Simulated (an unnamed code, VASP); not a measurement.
# Keating's valence force field for HgTe: shear constant, internal strain and zone-centre optical frequency from C₁₁ and C₁₂

Atomic positions in strained HgTe layers and in quantum wells with CdTe are often relaxed with a valence force field, because such structures hold too many atoms for a full electronic calculation. Keating's version has only two constants, one for stretching bonds and one for bending them. Fitted to $C_{11}$ and $C_{12}$ of zinc-blende HgTe, it leaves three quantities as predictions: the shear constant $C_{44}$, the internal-strain parameter $\zeta$ and the optical frequency at the zone centre.

## From bonds to elastic constants

The energy is taken as harmonic, with forces only from bonds and from the angles between bonds that share an atom. There are no charges. With bond length $d=\sqrt3\,a/4$,

$$E=\frac{3\alpha}{8d^2}\sum_{\text{bonds}}[\Delta(\mathbf r\cdot\mathbf r)]^2+\frac{3\beta}{8d^2}\sum_{\text{pairs}}[\Delta(\mathbf r\cdot\mathbf r')]^2 ,$$

where each bond, and each pair of bonds at an atom, is counted once.

Strains $e_1,e_2,e_3$ along the cube axes leave the sublattices in place by symmetry. Summing over the bonds and dividing by the cell volume $a^3/4$ gives the energy density

$$\frac{\alpha}{2a}(e_1+e_2+e_3)^2+\frac{\beta}{2a}\left[(e_1-e_2-e_3)^2+(e_2-e_3-e_1)^2+(e_3-e_1-e_2)^2\right].$$

Its coefficients are $C_{11}=(\alpha+3\beta)/a$ and $C_{12}=(\alpha-\beta)/a$.

An engineering shear $\varepsilon$ in the $xy$ plane also allows one sublattice to shift by $w$ along $z$. With $g=a\varepsilon/4$, each of the four bonds in the cell changes $\mathbf r\cdot\mathbf r$ by $\pm(a/2)(w+g)$. Four of the twelve pairs change $\mathbf r\cdot\mathbf r'$ by $\pm(a/2)(w-g)$, and the others do not change. The energy of a cell is therefore

$$E=2\alpha(w+g)^2+2\beta(w-g)^2 .$$

The minimum lies at $w=-\zeta g$, and the energy left there gives $C_{44}$:

$$\zeta=\frac{\alpha-\beta}{\alpha+\beta},\qquad C_{44}=\frac{4\alpha\beta}{a(\alpha+\beta)} .$$

Without shear, $g=0$, the same expression is the energy of a rigid shift, $2(\alpha+\beta)w^2$. Hence $\mu\omega^2=4(\alpha+\beta)$, with $\mu$ the reduced mass.

Eliminating the force constants shows what each prediction rests on:

$$C_{44}=\frac{(C_{11}-C_{12})(C_{11}+3C_{12})}{2(C_{11}+C_{12})},\qquad \mu\omega^2=2a(C_{11}+C_{12}).$$

The shear constant follows mainly the difference of the two inputs, the optical frequency only their sum.

## The numbers for HgTe

The elastic constants and the lattice constant are computed values from density-functional theory in the local density approximation (LDA).

| quantity | symbol | value | unit | origin |
| --- | --- | --- | --- | --- |
| elastic constant C₁₁, ions relaxed, 0 K | $C_{11}$ | 58.69 | GPa | computed [1] |
| elastic constant C₁₂, ions relaxed, 0 K | $C_{12}$ | 41.80 | GPa | computed [1] |
| cubic lattice constant | $a$ | 6.4349 | Å | computed [1] |
| mass of Hg | $M_1$ | 200.59 | u | tabulated atomic mass (natural abundance) |
| mass of Te | $M_2$ | 127.60 | u | tabulated atomic mass (natural abundance) |

[1] Computed: unnamed code, DFT LDA, scalar-relativistic, plane waves, PAW.

Constants: $c$ = 2.9979×10⁸ m/s; $u$ = 1.6605×10⁻²⁷ kg.

The stretching constant is

$$\alpha=\frac{a(C_{11}+3C_{12})}{4}=\frac{6.4349\times10^{-10}\ \text{m}\times(58.69+3\times41.80)\times10^{9}\ \text{Pa}}{4}=29.62\ \text{N/m}.$$

The bending constant is

$$\beta=\frac{a(C_{11}-C_{12})}{4}=\frac{6.4349\times10^{-10}\ \text{m}\times(58.69-41.80)\times10^{9}\ \text{Pa}}{4}=2.717\ \text{N/m}.$$

Their ratio is

$$\frac{\beta}{\alpha}=\frac{2.717}{29.62}=0.0917 .$$

The bonds resist bending weakly, as expected for a compound with a marked ionic share in its bonding. Under shear the sublattices should then shift so as to keep the bond lengths nearly unchanged, which would be exact at $\zeta=1$:

$$\zeta=\frac{29.62-2.717}{29.62+2.717}=0.832 .$$

The shear constant is

$$C_{44}=\frac{4\times29.62\times2.717}{29.62+2.717}\ \text{N/m}\times\frac{1}{6.4349\times10^{-10}\ \text{m}}=15.47\ \text{GPa}.$$

For the optical mode we need the reduced mass,

$$\mu=\frac{200.59\times127.60}{200.59+127.60}\ \text{u}=77.99\ \text{u}=1.295\times10^{-25}\ \text{kg},$$

which gives

$$\omega^2=\frac{4\times(29.62+2.717)\ \text{N/m}}{1.295\times10^{-25}\ \text{kg}}=9.988\times10^{26}\ \text{s}^{-2}.$$

With the speed of light in cm/s, the wavenumber is

$$\tilde\nu_0=\frac{\sqrt{9.988\times10^{26}}\ \text{s}^{-1}}{2\pi\times2.9979\times10^{10}\ \text{cm/s}}=167.8\ \text{cm}^{-1}.$$

| step | symbol | value | unit |
| --- | --- | --- | --- |
| bond-stretching constant | $\alpha$ | 29.62 | N/m |
| bond-bending constant | $\beta$ | 2.717 | N/m |
| ratio of bending to stretching | $\beta/\alpha$ | 0.0917 | – |
| internal-strain (Kleinman) parameter | $\zeta$ | 0.832 | – |
| shear constant with relaxed sublattices | $C_{44}$ | 15.47 | GPa |
| reduced mass | $\mu$ | 77.99 | u |
| optical frequency at the zone centre | $\tilde\nu_0$ | 167.8 | cm⁻¹ |

## Where two constants are too few

| quantity | model | reference value | unit | model less reference |
| --- | --- | --- | --- | --- |
| C₄₄, against the strained-cell calculation with relaxed ions | 15.47 | 22.51 (a) | GPa | −7.04 (−31 %) |
| optical frequency, against the computed transverse optical mode | 167.8 | 116.7 (b) | cm⁻¹ | +51.1 (+44 %) |
| C₄₄, against measurement (C44) | 15.47 | 22.6 (c) | GPa | −7.13 (−32 %) |

(a) Full calculation, as in [1].

(b) Full calculation: VASP 6.6.1, plane waves and PAW, Kohn-Sham DFT, LDA.

(c) Measured: "Semi-metals as potential thermoelectric materials: case of HgTe" (2018, arXiv:1801.04324); literature experimental value.

The first reference for $C_{44}$ comes from the same LDA calculation as the inputs, with the ions relaxed under strain. The second is a literature experimental value quoted in the paper named in the table. The two references agree, and the model falls about a third below both.

The inputs cannot account for this. Because $C_{11}-C_{12}$ is a small difference, an error of 2 GPa in $C_{11}$ alone would move the predicted $C_{44}$ by about a tenth, but the deficit is about four times that change.

The derivation shows where the missing stiffness must lie. The shift $w=-g$ keeps every bond length and costs only bending energy. The relaxed crystal can do no worse, so

$$C_{44}\le\frac{4\beta}{a}=C_{11}-C_{12}=16.89\ \text{GPa}.$$

The computed 22.51 GPa lies above this bound. No choice of $\alpha$ can repair the miss, nor can a coupling between stretching and bending, since that also vanishes when bond lengths are kept. Separate bending constants for Hg and Te do not help either, because the angles at both atoms enter all the sums alike and only the mean counts. What is missing is a force of another kind: a coupling between angles, or forces of longer range, including those between charges.

The optical frequency errs the other way. It is 44 % above the transverse mode of a separate LDA calculation, which means that the restoring force is too large by a factor of about two.

The runs behind the computed values (settings):

| task | program | k mesh | cutoff | occupations | volume an atom (Å³) |
| --- | --- | --- | --- | --- | --- |
| elastic | unnamed code | 16×16×16 | 550 eV | methfessel-paxton 0.25 eV | 33.307 |
| phonons | VASP | 12×12×12 | 450 eV | mp1 0.15 eV | 33.520 |

The two runs differ in volume by less than one per cent. For a usual Grüneisen parameter between one and two, this changes the frequency by roughly one per cent, so it is no serious part of the miss.

One likely cause is the absent dipole field. In a cubic crystal with polarisation $P$, the local field is $P/3\varepsilon_0$ for the transverse mode, which softens it, and $-2P/3\varepsilon_0$ for the longitudinal mode, which stiffens it. A model without charges should therefore give a frequency above the transverse mode.

The way $\alpha$ was fitted can act in the same direction. A part of the energy that resists changes of volume alone adds equally to $C_{11}$ and $C_{12}$ but does not resist a rigid shift of the sublattices. The fit counts such a part as bond stretching and so makes the optical mode too stiff. Both causes are argued from their sign, not from their size.

The internal-strain parameter is built from the same two constants, so the predicted 0.832 should be read as a property of the model and used with caution for the crystal. For HgTe, this fit serves for strains along the cube axes, to which it was made, but not for quantitative work on shear or on optical vibrations.

Measured cost of this study's runs, whether or not they are used above (LDA, HgTe, 2 atoms), on shared hosts:

| program | run | k-mesh | cutoff | hardware | runs | wall time |
| --- | --- | --- | --- | --- | --- | --- |
| unnamed code | cell relaxation | 20×20×20 | 420 eV | 4 threads of Arm Neoverse V1 | 2 | 39 to 45 s each |
| unnamed code | elastic constants | 20×20×20 | 420 eV | 4 threads of Arm Neoverse V1 | 2 | 5.3 to 5.5 min each |
| unnamed code | cell relaxation | 16×16×16 | 550 eV | 4 threads of Arm Neoverse V1 | 1 | 32 s |
| unnamed code | elastic constants | 16×16×16 | 550 eV | 4 threads of Arm Neoverse V1 | 1 | 4.1 min |
| VASP | cell relaxation | 10×10×10 | 450 eV | 2 MPI ranks of Intel Xeon 6975P-C (Granite Rapids) | 1 | not given |
| VASP | DFPT phonons | 12×12×12 | 450 eV | 2 MPI ranks of Intel Xeon 6975P-C (Granite Rapids) | 1 | not given |

[Starting structures of one or more of these runs were taken from the Crystallography Open Database.]
